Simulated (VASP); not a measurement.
# LaOs2: cell size against the level of theory, part 2 of 3

How close do the usual functionals, with and without dispersion, come to the cell of LaOs2? The start is a cell from a database of measured crystal structures.

VASP 6.6.1, plane waves and PAW; the level of theory is named at each step.

Still holding for the runs below: The k-mesh is coarse for a metal.

So far. Step 2 (Relaxation with PBEsol): It ends with forces that vanish by symmetry and a pressure of -0.01 GPa. The volume lies -3.1 % from that of the database's start, which holds the thermal and zero-point expansion of its experiment. The conventional cell has a = 7.663 Å.

### Step 3. Relaxation with LDA

This step: LDA; plane waves and PAW (La, Os) (VASP 6.6.1).

LDA, the lowest rung, knows the local density alone.

Input file INCAR:

```
SYSTEM = LaOs2
PREC = Accurate
ENCUT = 520
EDIFF = 1E-06
NELM = 100
ISMEAR = -1
SIGMA = 0.05
LREAL = .FALSE.
ALGO = Normal
GGA = CA
NBANDS = 33
LASPH = .TRUE.
LORBIT = 11
LWAVE = .FALSE.
LCHARG = .FALSE.
KPAR = 2
IBRION = 2
NSW = 60
ISIF = 3
EDIFFG = -0.01
```

Input file POSCAR:

```
LaOs2
1.0
    0.0000000000      3.8715000000      3.8715000000
    3.8715000000      0.0000000000      3.8715000000
    3.8715000000      3.8715000000      0.0000000000
La Os
2 4
Direct
    0.0000000000      0.0000000000      0.0000000000
    0.2500000000      0.2500000000      0.2500000000
    0.6250000000      0.6250000000      0.6250000000
    0.1250000000      0.6250000000      0.6250000000
    0.6250000000      0.6250000000      0.1250000000
    0.6250000000      0.1250000000      0.6250000000
```

Input file KPOINTS:

```
Automatic mesh
0
Gamma
5 5 5
0 0 0
```

PAW data sets: La and Os (PBE family, release 64).

On the command line:

```bash
$ mpirun -np 2 vasp_std
```

The program printed:

```text
[banner, memory and clock lines left out]
running    2 mpi-ranks, on    1 nodes
 distrk:  each k-point on    1 cores,    2 groups
 distr:  one band on    1 cores,    1 groups

 POSCAR found type information on POSCAR LaOs
 POSCAR found :  2 types and       6 ions
 [... a notice as in an earlier step ...]

 LDA part: xc-table for (Slater(with rela. corr.)+CA(PZ))
 , standard interpolation
 POSCAR, INCAR and KPOINTS ok, starting setup
 FFT: planning ... GRIDC
 FFT: planning ... GRID_SOFT
 FFT: planning ... GRID
 WAVECAR not read
 entering main loop
       N       E                     dE             d eps       ncg     rms          rms(c)
DAV:   1     0.469420139574E+03    0.46942E+03   -0.20958E+04   668   0.240E+03
DAV:   2     0.672033974351E+02   -0.40222E+03   -0.38652E+03   780   0.403E+02
DAV:   3    -0.376320172827E+02   -0.10484E+03   -0.10167E+03   956   0.202E+02
DAV:   4    -0.641813456156E+02   -0.26549E+02   -0.25815E+02  1303   0.831E+01
DAV:   5    -0.690280365056E+02   -0.48467E+01   -0.46981E+01  1200   0.376E+01    0.311E+01
DAV:   6    -0.659303008075E+02    0.30977E+01   -0.19702E+02  1152   0.951E+01    0.864E+00
DAV:   7    -0.628173337284E+02    0.31130E+01   -0.22384E+01  1135   0.407E+01    0.617E+00
DAV:   8    -0.633567954979E+02   -0.53946E+00   -0.25114E+01  1176   0.275E+01    0.741E+00
DAV:   9    -0.620755051607E+02    0.12813E+01   -0.13146E+01  1272   0.296E+01    0.780E-01
DAV:  10    -0.621238583404E+02   -0.48353E-01   -0.55458E-01  1224   0.596E+00    0.541E-01
DAV:  11    -0.621212447193E+02    0.26136E-02   -0.23798E-02  1264   0.129E+00    0.263E-01
DAV:  12    -0.621207502560E+02    0.49446E-03   -0.24094E-02  1320   0.106E+00    0.139E-01
DAV:  13    -0.621202644337E+02    0.48582E-03   -0.82094E-03  1232   0.633E-01    0.573E-02
DAV:  14    -0.621202250455E+02    0.39388E-04   -0.25625E-04  1168   0.140E-01    0.351E-02
DAV:  15    -0.621202083129E+02    0.16733E-04   -0.72151E-05  1248   0.406E-02    0.132E-02
DAV:  16    -0.621202079091E+02    0.40379E-06   -0.38519E-06   752   0.174E-02
   1 F= -.62120208E+02 E0= -.62086664E+02  d E =-.621202E+02
 curvature:   0.00 expect dE= 0.000E+00 dE for cont linesearch  0.000E+00
 trial: gam= 0.00000 g(F)=  0.942E-52 g(S)=  0.853E+00 ort = 0.000E+00 (trialstep = 0.100E+01)
 search vector abs. value=  0.853E+00
 bond charge predicted
       N       E                     dE             d eps       ncg     rms          rms(c)
DAV:   1    -0.667036336122E+02   -0.45834E+01   -0.16302E+02   909   0.939E+01    0.242E+01
DAV:   2    -0.624369272815E+02    0.42667E+01   -0.17158E+01  1239   0.328E+01    0.681E+00
DAV:   3    -0.613973240495E+02    0.10396E+01   -0.29319E+00   966   0.174E+01    0.232E+00
DAV:   4    -0.613611692317E+02    0.36155E-01   -0.10326E+00  1320   0.677E+00    0.135E+00
DAV:   5    -0.613716930022E+02   -0.10524E-01   -0.86128E-02  1200   0.292E+00    0.783E-01
DAV:   6    -0.613846841040E+02   -0.12991E-01   -0.37837E-02  1296   0.142E+00    0.531E-01
DAV:   7    -0.613868517720E+02   -0.21677E-02   -0.21006E-02  1263   0.137E+00    0.127E-01
DAV:   8    -0.613866873151E+02    0.16446E-03   -0.10827E-03  1184   0.305E-01    0.607E-02
DAV:   9    -0.613866716825E+02    0.15633E-04   -0.60426E-05  1240   0.667E-02    0.431E-02
DAV:  10    -0.613866552849E+02    0.16398E-04   -0.76310E-05  1032   0.950E-02    0.852E-03
DAV:  11    -0.613866549716E+02    0.31323E-06   -0.20181E-05  1312   0.327E-02    0.612E-03
DAV:  12    -0.613866550207E+02   -0.49083E-07   -0.48110E-07   488   0.616E-03
   2 F= -.61386655E+02 E0= -.61348005E+02  d E =0.733553E+00
[...]
3 F= -.62249434E+02 E0= -.62214798E+02  d E =-.129226E+00
 curvature:  -0.13 expect dE=-0.202E-03 dE for cont linesearch -0.202E-03
 ZBRENT: interpolating
 opt :   0.2939  next Energy=   -62.249626 (dE=-0.129E+00)
 bond charge predicted
       N       E                     dE             d eps       ncg     rms          rms(c)
DAV:   1    -0.622502723518E+02   -0.83864E-03   -0.17298E-02   924   0.909E-01    0.216E-01
DAV:   2    -0.622497614003E+02    0.51095E-03   -0.22137E-03  1206   0.317E-01    0.652E-02
DAV:   3    -0.622496629626E+02    0.98438E-04   -0.44065E-04   991   0.212E-01    0.338E-02
DAV:   4    -0.622496541215E+02    0.88411E-05   -0.12243E-04  1320   0.749E-02    0.102E-02
DAV:   5    -0.622496549691E+02   -0.84760E-06   -0.90698E-06  1118   0.283E-02
   4 F= -.62249655E+02 E0= -.62214962E+02  d E =-.129447E+00
 curvature:  -0.12 expect dE=-0.292E-05 dE for cont linesearch -0.292E-05
 trial: gam=-0.00526 g(F)=  0.190E-50 g(S)=  0.239E-04 ort = 0.451E-02 (trialstep = 0.859E+00)
 search vector abs. value=  0.768E-09
 reached required accuracy - stopping structural energy minimisation
```

It took 68 s on 2 MPI ranks of AMD EPYC 9R45, shared host; peak memory 0.44 GiB; 2 min of CPU time.

From OUTCAR (step 3):

```text
 Found     10 irreducible k-points:

   NELECT =      54.0000    total number of electrons

 E-fermi :   9.2762

 k-point     1 :       0.0000    0.0000    0.0000
  band No.  band energies     occupation
    ...
     19       8.5293      2.00000
     20       8.5293      2.00000
     21       8.9868      1.99388
     22       8.9868      1.99388
     23       8.9868      1.99388
     24       9.4316      0.08552
     25       9.4316      0.08552
     26       9.4316      0.08552
     27       9.4728      0.03840
     28       9.4728      0.03840
    ...

 k-point     2 :       0.2000    0.0000    0.0000
  band No.  band energies     occupation
    ...
     21       8.4519      2.00000
     22       8.8080      1.99983
     23       8.8080      1.99983
     24       9.1682      1.79307
     25       9.3114      0.66169
     26       9.3334      0.48316
     27       9.3334      0.48316
     28       9.7435      0.00017
     29       9.7435      0.00017
     30      10.1492      0.00000
    ...

  Total       -0.0314646     -0.0314646     -0.0314646      0.0000000      0.0000000     -0.0000000
  in kB       -0.4532169     -0.4532169     -0.4532169      0.0000000      0.0000000     -0.0000000
  external PRESSURE =      -0.4532169 kB  Pullay stress =       0.0000000 kB

  energy-cutoff  :      520.00
  volume of cell :      111.23
      direct lattice vectors                 reciprocal lattice vectors
    -0.000000000  3.817088914  3.817088914    -0.130989875  0.130989875  0.130989875
     3.817088914  0.000000000  3.817088914     0.130989875 -0.130989875  0.130989875
     3.817088914  3.817088914 -0.000000000     0.130989875  0.130989875 -0.130989875

 POSITION                                       TOTAL-FORCE (eV/Angst)
 -----------------------------------------------------------------------------------
      0.00000      0.00000      0.00000         0.000000      0.000000      0.000000
      1.90854      1.90854      1.90854        -0.000000     -0.000000     -0.000000
      4.77136      4.77136      4.77136        -0.000000      0.000000     -0.000000
      4.77136      2.86282      2.86282         0.000000      0.000000     -0.000000
      2.86282      2.86282      4.77136         0.000000      0.000000     -0.000000
      2.86282      4.77136      2.86282         0.000000      0.000000     -0.000000
 -----------------------------------------------------------------------------------
    total drift:                                0.000000      0.000000      0.000000

  FREE ENERGIE OF THE ION-ELECTRON SYSTEM (eV)
  ---------------------------------------------------
  free  energy   TOTEN  =       -62.2496549691 eV

  energy  without entropy=      -62.1802685998  energy(sigma->0) =      -62.21496178

 total charge
# of ion       s       p       d       f       tot
--------------------------------------------------
    1        2.080   5.591   0.927   0.233   8.832
    2        2.080   5.591   0.927   0.233   8.832
    3        0.713   0.558   6.059   0.000   7.330
    4        0.713   0.558   6.059   0.000   7.330
    5        0.713   0.558   6.059   0.000   7.330
    6        0.713   0.558   6.059   0.000   7.330
--------------------------------------------------
tot          7.013  13.415  26.089   0.467  46.983

[... 9 parts as in an earlier step ...]

[... 5 further parts left out ...]
```

The PAW data sets were made with PBE, though LDA sets exist; this is a small mismatch.

Step by step:

| step | energy less that of the first step (eV) | largest force (eV/Å) | pressure (GPa) | volume (Å³) |
| --- | --- | --- | --- | --- |
| 1 | 0.0000 | 0.0000 | -8.21 | 116.06 |
| 2 | 0.7336 | 0.0000 | 27.44 | 100.19 |
| 3 | -0.1292 | 0.0000 | -0.37 | 111.40 |
| 4 | -0.1294 | 0.0000 | -0.05 | 111.23 |

```csv
"conventional cell, symmetrised",before,after,change
a (Å),7.743,7.634,-1.4 %
b (Å),7.743,7.634,-1.4 %
c (Å),7.743,7.634,-1.4 %
volume (Å³/atom),19.34,18.54,-4.2 %
```

Final coordinates:

```cif
data_structure
_symmetry_space_group_name_H-M 'P 1'
_symmetry_Int_Tables_number 1
_cell_length_a 5.3982
_cell_length_b 5.3982
_cell_length_c 5.3982
_cell_angle_alpha 60.000
_cell_angle_beta 60.000
_cell_angle_gamma 60.000
_cell_volume 111.23
loop_
_atom_site_label
_atom_site_type_symbol
_atom_site_fract_x
_atom_site_fract_y
_atom_site_fract_z
_atom_site_occupancy
La1 La 0.00000 0.00000 0.00000 1
La2 La 0.25000 0.25000 0.25000 1
Os3 Os 0.62500 0.62500 0.62500 1
Os4 Os 0.12500 0.62500 0.62500 1
Os5 Os 0.62500 0.62500 0.12500 1
Os6 Os 0.62500 0.12500 0.62500 1
```

Numbers from this step:

```yaml
free_energy_toten: -62.2497 eV
energy_at_zero_smearing: -62.2150 eV
fermi_energy: 9.276 eV
pressure: -0.04532 GPa
scf_cycles_over_all_ionic_steps: 43
```

It ends at 18.54 Å³/atom, -4.2 % from the start, with -0.05 GPa left. The conventional cell has a = 7.634 Å.

### Step 4. Relaxation with PBE

This step: PBE; plane waves and PAW (La, Os) (VASP 6.6.1).

PBE, the usual starting point, adds the gradient of the density.

Edit INCAR of step 3 so:

```diff
@@ -9,3 +9,3 @@
 ALGO = Normal
-GGA = CA
+GGA = PE
 NBANDS = 33
```

POSCAR is that of step 3.

KPOINTS is that of step 3.

On the command line:

```bash
$ mpirun -np 2 vasp_std
```

The program printed:

```text
[banner, memory and clock lines left out]
running    2 mpi-ranks, on    1 nodes
[...]
LDA part: xc-table for (Slater+PW92), standard interpolation
 POSCAR, INCAR and KPOINTS ok, starting setup
[...]
entering main loop
       N       E                     dE             d eps       ncg     rms          rms(c)
DAV:   1     0.479841544473E+03    0.47984E+03   -0.20974E+04   668   0.240E+03
DAV:   2     0.757949181863E+02   -0.40405E+03   -0.38838E+03   780   0.403E+02
DAV:   3    -0.295980493677E+02   -0.10539E+03   -0.10227E+03   956   0.202E+02
DAV:   4    -0.563784222842E+02   -0.26780E+02   -0.26032E+02  1302   0.838E+01
[...]
DAV:  14    -0.550034795586E+02    0.10875E-04   -0.34075E-05  1208   0.489E-02    0.184E-02
DAV:  15    -0.550034710453E+02    0.85133E-05   -0.36904E-05  1168   0.383E-02    0.721E-03
DAV:  16    -0.550034707664E+02    0.27883E-06   -0.18321E-06   600   0.124E-02
   1 F= -.55003471E+02 E0= -.54971021E+02  d E =-.550035E+02
[...]
2 F= -.54998593E+02 E0= -.54966217E+02  d E =0.487745E-02
 trial-energy change:    0.004877  1 .order    0.004738   -0.007763    0.017239
 step:   0.3034(harm=  0.3105)  dis= 0.00000  next Energy=   -55.004645 (dE=-0.117E-02)
[...]
N       E                     dE             d eps       ncg     rms          rms(c)
DAV:   1    -0.550294848048E+02   -0.30891E-01   -0.68392E-01   922   0.560E+00    0.121E+00
DAV:   2    -0.550087402796E+02    0.20745E-01   -0.92328E-02  1158   0.204E+00    0.405E-01
DAV:   3    -0.550049538394E+02    0.37864E-02   -0.16719E-02  1048   0.128E+00    0.190E-01
DAV:   4    -0.550045449644E+02    0.40888E-03   -0.49139E-03  1296   0.516E-01    0.618E-02
DAV:   5    -0.550045666305E+02   -0.21666E-04   -0.30522E-04  1248   0.155E-01    0.395E-02
DAV:   6    -0.550046046703E+02   -0.38040E-04   -0.38950E-05  1279   0.378E-02    0.236E-02
DAV:   7    -0.550046280751E+02   -0.23405E-04   -0.52824E-05  1256   0.738E-02    0.297E-03
DAV:   8    -0.550046265965E+02    0.14786E-05   -0.13685E-06   566   0.150E-02    0.188E-03
DAV:   9    -0.550046265685E+02    0.27957E-07   -0.35949E-07   378   0.943E-03
   3 F= -.55004627E+02 E0= -.54972210E+02  d E =-.115580E-02
[...]
reached required accuracy - stopping structural energy minimisation
```

Elapsed: 60 s, on 2 MPI ranks; peak memory 0.53 GiB; 1.8 min of CPU time.

OUTCAR, selected parts (step 4):

```text
  Total        0.0033017      0.0033017      0.0033017      0.0000000      0.0000000      0.0000000
  in kB        0.0453917      0.0453917      0.0453917      0.0000000      0.0000000      0.0000000
  external PRESSURE =       0.0453917 kB  Pullay stress =       0.0000000 kB

 POSITION                                       TOTAL-FORCE (eV/Angst)
 -----------------------------------------------------------------------------------
      0.00000      0.00000      0.00000         0.000000     -0.000000     -0.000000
      1.93843      1.93843      1.93843         0.000000      0.000000      0.000000
      4.84607      4.84607      4.84607        -0.000000     -0.000000     -0.000000
      4.84607      2.90764      2.90764        -0.000000     -0.000000     -0.000000
      2.90764      2.90764      4.84607        -0.000000     -0.000000     -0.000000
      2.90764      4.84607      2.90764        -0.000000     -0.000000     -0.000000
 -----------------------------------------------------------------------------------
    total drift:                                0.000000      0.000000      0.000000

  FREE ENERGIE OF THE ION-ELECTRON SYSTEM (eV)
  ---------------------------------------------------
  free  energy   TOTEN  =       -55.0046265685 eV

  energy  without entropy=      -54.9397931671  energy(sigma->0) =      -54.97220987

[... 2 parts as in an earlier step ...]

[... 2 further parts left out ...]
[key lines of the parts left out:]
E-fermi :   8.9560
```

Step by step:

| step | energy less that of the first step (eV) | largest force (eV/Å) | pressure (GPa) | volume (Å³) |
| --- | --- | --- | --- | --- |
| 1 | 0.0000 | 0.0000 | 0.78 | 116.06 |
| 2 | 0.0049 | 0.0000 | -1.72 | 117.65 |
| 3 | -0.0012 | 0.0000 | 0.00 | 116.54 |

```
conventional cell, symmetrised  before  after  change
                         a (Å)   7.743  7.754  +0.1 %
                         b (Å)   7.743  7.754  +0.1 %
                         c (Å)   7.743  7.754  +0.1 %
              volume (Å³/atom)   19.34  19.42  +0.4 %
```

Final coordinates:

```xyz
6
Lattice="0.0000 3.8769 3.8769 3.8769 0.0000 3.8769 3.8769 3.8769 0.0000" Properties=species:S:1:pos:R:3 pbc="T T T"
La    0.0000    0.0000    0.0000
La    1.9384    1.9384    1.9384
Os    4.8461    4.8461    4.8461
Os    4.8461    2.9076    2.9076
Os    2.9076    2.9076    4.8461
Os    2.9076    4.8461    2.9076
```

It ends at 19.42 Å³/atom, +0.4 % from the start, with 0.00 GPa left. The conventional cell has a = 7.754 Å.

### Step 5. Relaxation with r2SCAN

This step: r2SCAN; plane waves and PAW (La, Os) (VASP 6.6.1).

r2SCAN adds the kinetic-energy density, costs more than a GGA and is run with LASPH.

Edit INCAR of step 4 so:

```diff
@@ -9,5 +9,5 @@
 ALGO = Normal
-GGA = PE
+METAGGA = R2SCAN
+LASPH = .TRUE.
 NBANDS = 33
-LASPH = .TRUE.
 LORBIT = 11
```

POSCAR is that of step 4.

KPOINTS is that of step 4.

On the command line:

```bash
$ mpirun -np 2 vasp_std
```

The program printed:

```text
[banner, memory and clock lines left out]
running    2 mpi-ranks, on    1 nodes
[...]
[... a notice as in an earlier step ...]

 LDA part: xc-table for (None), standard interpolation
 POSCAR, INCAR and KPOINTS ok, starting setup
[...]
entering main loop
       N       E                     dE             d eps       ncg     rms          rms(c)
DAV:   1     0.283913360298E+03    0.28391E+03   -0.21719E+04   668   0.247E+03
DAV:   2    -0.140259164122E+03   -0.42417E+03   -0.40848E+03   796   0.418E+02
DAV:   3    -0.253394998752E+03   -0.11314E+03   -0.11026E+03   964   0.212E+02
DAV:   4    -0.283045981314E+03   -0.29651E+02   -0.28889E+02  1295   0.897E+01
[...]
DAV:  14    -0.271900288852E+03    0.34524E-06   -0.44551E-05  1176   0.587E-02    0.158E-02
DAV:  15    -0.271900286433E+03    0.24188E-05   -0.19617E-05  1200   0.298E-02    0.311E-03
DAV:  16    -0.271900286776E+03   -0.34342E-06   -0.17021E-06   584   0.138E-02
   1 F= -.27190029E+03 E0= -.27187129E+03  d E =-.271900E+03
[...]
2 F= -.27188669E+03 E0= -.27185758E+03  d E =0.135964E-01
 trial-energy change:    0.013596  1 .order    0.014044   -0.019368    0.047456
 step:   0.2982(harm=  0.2898)  dis= 0.00000  next Energy=  -271.903187 (dE=-0.290E-02)
[...]
N       E                     dE             d eps       ncg     rms          rms(c)
DAV:   1    -0.271948876310E+03   -0.62187E-01   -0.16665E+00   920   0.879E+00    0.186E+00
DAV:   2    -0.271910194476E+03    0.38682E-01   -0.20897E-01  1133   0.309E+00    0.615E-01
DAV:   3    -0.271904209188E+03    0.59853E-02   -0.36709E-02  1079   0.197E+00    0.371E-01
DAV:   4    -0.271903085532E+03    0.11237E-02   -0.98986E-03  1280   0.772E-01    0.688E-02
DAV:   5    -0.271903137129E+03   -0.51597E-04   -0.77313E-04  1216   0.249E-01    0.391E-02
DAV:   6    -0.271903201230E+03   -0.64101E-04   -0.16496E-04  1312   0.768E-02    0.229E-02
DAV:   7    -0.271903219964E+03   -0.18734E-04   -0.85855E-05  1271   0.404E-02    0.113E-02
DAV:   8    -0.271903221068E+03   -0.11042E-05   -0.15763E-05  1272   0.244E-02    0.420E-03
DAV:   9    -0.271903221104E+03   -0.35791E-07   -0.74935E-07   420   0.907E-03
   3 F= -.27190322E+03 E0= -.27187422E+03  d E =-.293433E-02
[...]
reached required accuracy - stopping structural energy minimisation
```

Elapsed: 3.7 min, on 2 MPI ranks; peak memory 0.54 GiB.

Parts of OUTCAR (step 5):

```text
  Total       -0.0020975     -0.0020975     -0.0020975      0.0000000      0.0000000      0.0000000
  in kB       -0.0291440     -0.0291440     -0.0291440      0.0000000      0.0000000      0.0000000
  external PRESSURE =      -0.0291440 kB  Pullay stress =       0.0000000 kB

 POSITION                                       TOTAL-FORCE (eV/Angst)
 -----------------------------------------------------------------------------------
      0.00000      0.00000      0.00000         0.000000      0.000000     -0.000000
      1.93159      1.93159      1.93159        -0.000000     -0.000000     -0.000000
      4.82898      4.82898      4.82898         0.000000      0.000000      0.000000
      4.82898      2.89739      2.89739         0.000000      0.000000      0.000000
      2.89739      2.89739      4.82898         0.000000      0.000000      0.000000
      2.89739      4.82898      2.89739         0.000000      0.000000      0.000000
 -----------------------------------------------------------------------------------
    total drift:                                0.000000      0.000000      0.000000

  FREE ENERGIE OF THE ION-ELECTRON SYSTEM (eV)
  ---------------------------------------------------
  free  energy   TOTEN  =      -271.9032211039 eV

  energy  without entropy=     -271.8452169984  energy(sigma->0) =     -271.87421905

[... 2 parts as in an earlier step ...]

[... 2 further parts left out ...]
[key lines of the parts left out:]
E-fermi :   9.0324
```

(Continued in part 3 of 3.)

[Lines on the potential files, build, host, timing and source positions are cut from VASP's logs without a mark.]

[Logs are printed without paths, hosts, clocks, repeated set-up lines and the standing remarks that a program may print on its own settings, such as how far it seeks lower states.]

[Hosts, paths, dates, database ids (printed as entryN), source tags and the programs' standing remarks are cut or masked in the printed files.]

[A measured line is paired with the nearest computed mode of its activity, which favours agreement.]

[In band tables of VASP the shares of atoms and orbitals are scaled to a sum of 1 inside the atoms' spheres.]
